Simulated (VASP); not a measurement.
# Sn3Bi (Fm-3m) in VASP: further runs

Runs on Sn3Bi. Level: PBEsol. Tasks: single point.

Everything below comes from runs of VASP 6.6.1. Logs are shortened: lines on timing, memory, paths and dates and some standing lists are left out, and cuts for length are marked.

### 1 The crystal as given

It takes space group Fm-3m (No. 225, cubic). The conventional cell has a = 7.698 Å, b = 7.698 Å, c = 7.698 Å, α = 90.00°, β = 90.00°, γ = 90.00°. Around Sn (site symmetry m-3m) lie 8 Sn at 3.33 Å. Sn (site symmetry -43m) is surrounded by 4 Sn at 3.33 Å and 4 Bi at 3.33 Å. Bi (site symmetry m-3m) is surrounded by 8 Sn at 3.33 Å.

The cell comes from a database or a generator and needn't be the stable form of this composition.

### 2 Single point, PBEsol

File INCAR:

```
PREC = Accurate
ENCUT = 520
EDIFF = 1E-7
ISMEAR = -1
SIGMA = 0.1
LREAL = False
LASPH = True
NELM = 80
ALGO = Normal
ISIF = 2
LWAVE = False
LCHARG = False
GGA = PS
NBANDS = 36
```

File KPOINTS:

```
Automatic mesh
0
Gamma
  5 5 5
```

File POSCAR:

```
Sn3Bi
1.0
    0.0000000000      3.8490170000      3.8490170000
    3.8490170000      0.0000000000      3.8490170000
    3.8490170000      3.8490170000      0.0000000000
Sn Bi
3 1
Direct
    0.0000000000      0.0000000000      0.0000000000
    0.2500000000      0.2500000000      0.2500000000
    0.7500000000      0.7500000000      0.7500000000
    0.5000000000      0.5000000000      0.5000000000
```

Potentials or basis: VASP PAW PBE potentials, release 64 (Sn_d, Bi_d).

Run with:

```bash
$ cat potpaw_PBE.64/Sn_d/POTCAR potpaw_PBE.64/Bi_d/POTCAR > POTCAR
$ mpirun -np 1 vasp_std > vasp.out
```

OUTCAR:

```text
PREC = Accurate
   ENCUT = 520
   EDIFF = 1E-7
   ISMEAR = -1
   LREAL = False
   LASPH = True
   NELM = 80
   ISIF = 2
   GGA = PS

 ion  position               nearest neighbor table
   1  0.000  0.000  0.000-   3 3.33   3 3.33   3 3.33   2 3.33   3 3.33   2 3.33   2 3.33   2 3.33

   2  0.250  0.250  0.250-   1 3.33   1 3.33   1 3.33   1 3.33   4 3.33   4 3.33   4 3.33   4 3.33

   3  0.750  0.750  0.750-   4 3.33   4 3.33   4 3.33   1 3.33   4 3.33   1 3.33   1 3.33   1 3.33

   4  0.500  0.500  0.500-   2 3.33   2 3.33   2 3.33   2 3.33   3 3.33   3 3.33   3 3.33   3 3.33

  LATTYP: Found a face centered cubic cell.
 ALAT       =     7.6980340000

  Lattice vectors:

 A1 = (   0.0000000000,   3.8490170000,   3.8490170000)
 A2 = (   3.8490170000,   0.0000000000,   3.8490170000)
 A3 = (   3.8490170000,   3.8490170000,   0.0000000000)

Analysis of symmetry for initial positions (statically):
=====================================================================
 Subroutine PRICEL returns:
 Original cell was already a primitive cell.

 Routine SETGRP: Setting up the symmetry group for a
 face centered cubic supercell.

 Subroutine GETGRP returns: Found 48 space group operations
 (whereof 48 operations were pure point group operations)
 out of a pool of 48 trial point group operations.

The static configuration has the point symmetry O_h .

Analysis of symmetry for dynamics (positions and initial velocities):
=====================================================================
 Subroutine PRICEL returns:
 Original cell was already a primitive cell.

 Routine SETGRP: Setting up the symmetry group for a
 face centered cubic supercell.

 Subroutine GETGRP returns: Found 48 space group operations
 (whereof 48 operations were pure point group operations)
 out of a pool of 48 trial point group operations.

The dynamic configuration has the point symmetry O_h .

 Subroutine INISYM returns: Found 48 space group operations
 (whereof 48 operations are pure point group operations),
 and found     1 'primitive' translations

----------------------------------------------------------------------------------------

                                     Primitive cell

  volume of cell :     114.0458

  direct lattice vectors                    reciprocal lattice vectors
     0.000000000  3.849017000  3.849017000    -0.129903297  0.129903297  0.129903297
     3.849017000  0.000000000  3.849017000     0.129903297 -0.129903297  0.129903297
     3.849017000  3.849017000  0.000000000     0.129903297  0.129903297 -0.129903297

  length of vectors
     5.443332043  5.443332043  5.443332043     0.224999111  0.224999111  0.224999111

  position of ions in fractional coordinates (direct lattice)
     0.000000000  0.000000000  0.000000000
     0.250000000  0.250000000  0.250000000
     0.750000000  0.750000000  0.750000000
     0.500000000  0.500000000  0.500000000

  ion indices of the primitive-cell ions
   primitive index   ion index
                 1           1
                 2           2
                 3           3
                 4           4

----------------------------------------------------------------------------------------

 KPOINTS: Automatic mesh

Automatic generation of k-mesh.
 Grid dimensions read from file:
 generate k-points for:    5    5    5

 Generating k-lattice:

  Cartesian coordinates                     Fractional coordinates (reciprocal lattice)
    -0.025980659  0.025980659  0.025980659     0.200000000  0.000000000  0.000000000
     0.025980659 -0.025980659  0.025980659     0.000000000  0.200000000  0.000000000
     0.025980659  0.025980659 -0.025980659     0.000000000  0.000000000  0.200000000

  Length of vectors
     0.044999822  0.044999822  0.044999822

  Shift w.r.t. Gamma in fractional coordinates (k-lattice)
     0.000000000  0.000000000  0.000000000

 Subroutine IBZKPT returns following result:
 ===========================================

 Found     10 irreducible k-points:

 Following reciprocal coordinates:
            Coordinates               Weight
  0.000000  0.000000  0.000000      1.000000
  0.200000  0.000000  0.000000      8.000000
  0.400000  0.000000  0.000000      8.000000
  0.200000  0.200000  0.000000      6.000000
  0.400000  0.200000  0.000000     24.000000
 -0.400000  0.200000  0.000000     24.000000
 -0.200000  0.200000  0.000000     12.000000
  0.400000  0.400000  0.000000      6.000000
 -0.400000  0.400000  0.000000     12.000000
 -0.400000  0.400000  0.200000     24.000000
   k-points           NKPTS =     10   k-points in BZ     NKDIM =     10   number of bands    NBANDS=     36
   number of dos      NEDOS =    301   number of ions     NIONS =      4
   total plane-waves  NPLWV =  64000
   dimension x,y,z NGX =    40 NGY =   40 NGZ =   40
   dimension x,y,z NGXF=    80 NGYF=   80 NGZF=   80
   ions per type =               3   1
   NGX,Y,Z   is equivalent  to a cutoff of  12.22, 12.22, 12.22 a.u.
   NGXF,Y,Z  is equivalent  to a cutoff of  24.43, 24.43, 24.43 a.u.
 SYSTEM =  unknown system
   PREC   = accura    normal or accurate (medium, high low for compatibility)
   ISTART =      0    job   : 0-new  1-cont  2-samecut
   ICHARG =      2    charge: 1-file 2-atom 10-const
   ISPIN  =      1    spin polarized calculation?
   LNONCOLLINEAR =      F non collinear calculations
   LSORBIT =      F    spin-orbit coupling
   LASPH  =      T    aspherical Exc in radial PAW
   ENCUT  =  520.0 eV  38.22 Ry    6.18 a.u.  10.12 10.12 10.12*2*pi/ulx,y,z
   NELM   =     80;   NELMIN=  2; NELMDL= -5     # of ELM steps
   EDIFF  = 0.1E-06   stopping-criterion for ELM
   LREAL  =      F    real-space projection
   EDIFFG = 0.1E-05   stopping-criterion for IOM
   NSW    =      0    number of steps for IOM
   IBRION =     -1    ionic relax: 0-MD 1-quasi-New 2-CG
   NFREE  =      0    steps in history (QN), initial steepest desc. (CG)
   ISIF   =      2    stress and relaxation
   ISYM   =      2    0-nonsym 1-usesym 2-fastsym
   POTIM  = 0.5000    time-step for ionic-motion
   TEBEG  =    0.0;   TEEND  =   0.0 temperature during run
   PSTRESS=    0.0 pullay stress
   NELECT =      57.0000    total number of electrons
   NUPDOWN=      -1.0000    fix difference up-down
   EMIN   =  10.00;   EMAX   =-10.00  energy-range for DOS
   EFERMI =   0.00;   METHOD = LEGACY
   ISMEAR =    -1;   SIGMA  =   0.10  broadening in eV -4-tet -1-fermi 0-gaus
   EFERMI_NEDOS =   21; number of points for ismear=-14 and -15
   IALGO  =     38    algorithm
   IMIX   =      4    mixing-type and parameters
     AMIX     =   0.40;   BMIX     =  1.00
     AMIX_MAG =   1.60;   BMIX_MAG =  1.00
  volume/ion in A,a.u.               =      28.51       192.40
  Fermi-wavevector in a.u.,A,eV,Ry     =   1.299192  2.455117 22.965266  1.687899
  Thomas-Fermi vector in A             =   2.430472
   LORBIT       =      0    0 simple, 1 ext, 2 COOP (PROOUT), +10 PAW based schemes
   GGA     = PS    functional components
   LHFCALC =     F    Hartree Fock is set to
   AEXX    =    0.0000 exact exchange contribution
   IVDW    =     0    specifies the selected vdW correction
   LEPSILON=     F    determine dielectric tensor
   LRPA    =     F    only Hartree local field effects (RPA)
 non-spin polarized calculation
  energy-cutoff  :      520.00
  volume of cell :      114.05
 maximum number of plane-waves:      3119
   NGX = 21   NGY = 21   NGZ = 21

 number of electron      56.9999977 magnetization

 Free energy of the ion-electron system (eV)
  ---------------------------------------------------
  ext. energy  EPLUGINS =         0.00000000
  ---------------------------------------------------
  free energy    TOTEN  =       -16.75297007 eV

  energy without entropy =      -16.61685515  energy(sigma->0) =      -16.68491261

 E-fermi :   7.5260     XC(G=0): -10.4285

 val. band max:        7.5004273385   @ k =   0.4000   0.2000   0.0000
 cond. band min:       7.5424913342   @ k =   0.2000   0.0000   0.0000
 fundamental gap:      0.0420639957
 Fermi energy:         7.5260208374

 k-point     1 :       0.0000    0.0000    0.0000
  band No.  band energies     occupation
      1     -15.0787      2.00000
      2     -15.0787      2.00000
      3     -15.0787      2.00000
      4     -15.0665      2.00000
      5     -15.0665      2.00000
      6     -13.6793      2.00000
[... 28 lines left out ...]
     35      11.4899      0.00000
     36      14.8430      0.00000

 k-point     2 :       0.2000    0.0000    0.0000
  band No.  band energies     occupation
      1     -15.0789      2.00000
      2     -15.0789      2.00000
      3     -15.0785      2.00000
      4     -15.0658      2.00000
      5     -15.0658      2.00000
      6     -13.6881      2.00000
[... 28 lines left out ...]
     35      12.5979      0.00000
     36      12.5979      0.00000

 k-point     3 :       0.4000    0.0000    0.0000
  band No.  band energies     occupation
      1     -15.0791      2.00000
      2     -15.0791      2.00000
      3     -15.0780      2.00000
      4     -15.0646      2.00000
      5     -15.0646      2.00000
      6     -13.6985      2.00000
[... 28 lines left out ...]
     35      11.8032      0.00000
     36      12.3566      0.00000

 k-point     4 :       0.2000    0.2000    0.0000
  band No.  band energies     occupation
      1     -15.0789      2.00000
      2     -15.0789      2.00000
      3     -15.0785      2.00000
      4     -15.0657      2.00000
      5     -15.0655      2.00000
      6     -13.6947      2.00000
[... 28 lines left out ...]
     35      12.8316      0.00000
     36      13.4314      0.00000

 k-point     5 :       0.4000    0.2000    0.0000
  band No.  band energies     occupation
      1     -15.0791      2.00000
      2     -15.0790      2.00000
      3     -15.0783      2.00000
      4     -15.0651      2.00000
      5     -15.0645      2.00000
      6     -13.7003      2.00000
[... 28 lines left out ...]
     35      11.5734      0.00000
     36      13.2990      0.00000

 k-point     6 :      -0.4000    0.2000    0.0000
  band No.  band energies     occupation
      1     -15.0792      2.00000
      2     -15.0789      2.00000
      3     -15.0782      2.00000
      4     -15.0647      2.00000
      5     -15.0642      2.00000
      6     -13.6985      2.00000
[... 28 lines left out ...]
     35      12.4215      0.00000
     36      12.5701      0.00000

 k-point     7 :      -0.2000    0.2000    0.0000
  band No.  band energies     occupation
      1     -15.0791      2.00000
      2     -15.0789      2.00000
      3     -15.0784      2.00000
      4     -15.0651      2.00000
      5     -15.0649      2.00000
      6     -13.6984      2.00000
[... 28 lines left out ...]
     35      12.8998      0.00000
     36      13.5931      0.00000

 k-point     8 :       0.4000    0.4000    0.0000
  band No.  band energies     occupation
      1     -15.0792      2.00000
      2     -15.0792      2.00000
      3     -15.0781      2.00000
      4     -15.0654      2.00000
      5     -15.0639      2.00000
      6     -13.7014      2.00000
[... 28 lines left out ...]
     35      11.7763      0.00000
     36      11.7763      0.00000

 k-point     9 :      -0.4000    0.4000    0.0000
  band No.  band energies     occupation
      1     -15.0793      2.00000
      2     -15.0790      2.00000
      3     -15.0782      2.00000
      4     -15.0651      2.00000
      5     -15.0637      2.00000
      6     -13.7008      2.00000
[... 28 lines left out ...]
     35      11.8124      0.00000
     36      12.8031      0.00000

 k-point    10 :      -0.4000    0.4000    0.2000
  band No.  band energies     occupation
      1     -15.0793      2.00000
      2     -15.0788      2.00000
      3     -15.0784      2.00000
      4     -15.0650      2.00000
      5     -15.0639      2.00000
      6     -13.7009      2.00000
[... 28 lines left out ...]
     35      12.3294      0.00000
     36      12.4605      0.00000

------------------------ aborting loop because EDIFF is reached ----------------------------------------

  FORCE on cell =-STRESS in cart. coord.  units (eV):
  Direction    XX          YY          ZZ          XY          YZ          ZX
  --------------------------------------------------------------------------------------
  -------------------------------------------------------------------------------------
  Total       -1.2696982     -1.2696982     -1.2696982     -0.0000000     -0.0000000      0.0000000
  in kB      -17.8374017    -17.8374017    -17.8374017     -0.0000000     -0.0000000      0.0000000
  external PRESSURE =     -17.8374017 kB  Pullay stress =       0.0000000 kB

 VOLUME and BASIS-vectors are now :
 -----------------------------------------------------------------------------
  energy-cutoff  :      520.00
  volume of cell :      114.05
      direct lattice vectors                 reciprocal lattice vectors
     0.000000000  3.849017000  3.849017000    -0.129903297  0.129903297  0.129903297
     3.849017000  0.000000000  3.849017000     0.129903297 -0.129903297  0.129903297
     3.849017000  3.849017000  0.000000000     0.129903297  0.129903297 -0.129903297

 POSITION                                       TOTAL-FORCE (eV/Angst)
 -----------------------------------------------------------------------------------
      0.00000      0.00000      0.00000         0.000000      0.000000      0.000000
      1.92451      1.92451      1.92451         0.000000      0.000000     -0.000000
      5.77353      5.77353      5.77353        -0.000000     -0.000000      0.000000
      3.84902      3.84902      3.84902         0.000000      0.000000      0.000000
 -----------------------------------------------------------------------------------
    total drift:                               -0.000000      0.000000      0.000000

  FREE ENERGIE OF THE ION-ELECTRON SYSTEM (eV)
  ---------------------------------------------------
  free  energy   TOTEN  =       -16.7529700719 eV

  energy  without entropy=      -16.6168551477  energy(sigma->0) =      -16.68491261
```

It took 41 s on 1 thread of AMD EPYC 7R13 (Zen 3), shared host; peak memory 0.22 GiB.

What came out:

- Free energy: -16.7530 eV
- Pressure: -1.8 GPa
- Band gap on the k mesh: none (metal or under the smearing width)

Caveat: the PAW data sets were made with another functional, which shifts forces and pressure a little; spin-orbit coupling is left out, which moves the levels of the heavy elements.

### 3 Single point, PBEsol

This run uses another cell than the first one, of 29.27 Å³/atom, 1.027 times its volume.

File INCAR:

```
ALGO     = Normal         # electronic algorithm
EDIFF    = 1E-6           # SCF threshold, eV
ENCUT    = 520            # plane-wave cutoff, eV
GGA      = PS             # functional
ISIF     = 2              # what is computed and relaxed
ISMEAR   = -1             # smearing method
LASPH    = T              # aspherical terms in the spheres
LCHARG   = F              # write CHGCAR
LREAL    = F              # projectors in reciprocal space
LWAVE    = F              # write WAVECAR
NBANDS   = 36             # bands
NELM     = 80             # most SCF steps
PREC     = Accurate       # precision mode
SIGMA    = 0.1            # smearing width, eV
```

File KPOINTS:

```
k-points
0
Gamma
  5 5 5
```

File POSCAR:

```
Sn3Bi
1.0
    0.0000000000      3.8829307915      3.8829307915
    3.8829307915      0.0000000000      3.8829307915
    3.8829307915      3.8829307915      0.0000000000
Sn Bi
3 1
Direct
    0.0000000000      0.0000000000      0.0000000000
    0.2500000000      0.2500000000      0.2500000000
    0.7500000000      0.7500000000      0.7500000000
    0.5000000000      0.5000000000      0.5000000000
```

Potentials or basis: VASP PAW PBE potentials, release 64 (Sn_d, Bi_d).

Run with:

```bash
$ cat potpaw_PBE.64/Sn_d/POTCAR potpaw_PBE.64/Bi_d/POTCAR > POTCAR
$ mpirun -np 1 vasp_std > vasp.out
```

It took 37 s on 1 thread of AMD EPYC 7R13 (Zen 3), shared host; peak memory 0.23 GiB.

Results (log left out):

| Item | Value |
| --- | --- |
| Free energy | -16.7102 eV |
| Pressure | -2.9 GPa |
| Band gap on the k mesh | none (metal or under the smearing width) |

Levels at points of the mesh, in eV from the Fermi level:
| k point | band 26 | band 27 | band 28 | band 29 | band 30 | band 31 | band 32 | band 33 |
| --- | --- | --- | --- | --- | --- | --- | --- | --- |
| (0.00, 0.00, 0.00) | -1.75 | -1.75 | -1.16 | -1.16 | -1.16 | -0.47 | -0.47 | -0.47 |

Caveat: the PAW data sets were made with another functional, which shifts forces and pressure a little; spin-orbit coupling is left out, which moves the levels of the heavy elements.

(Continued in part 2 of 2.)
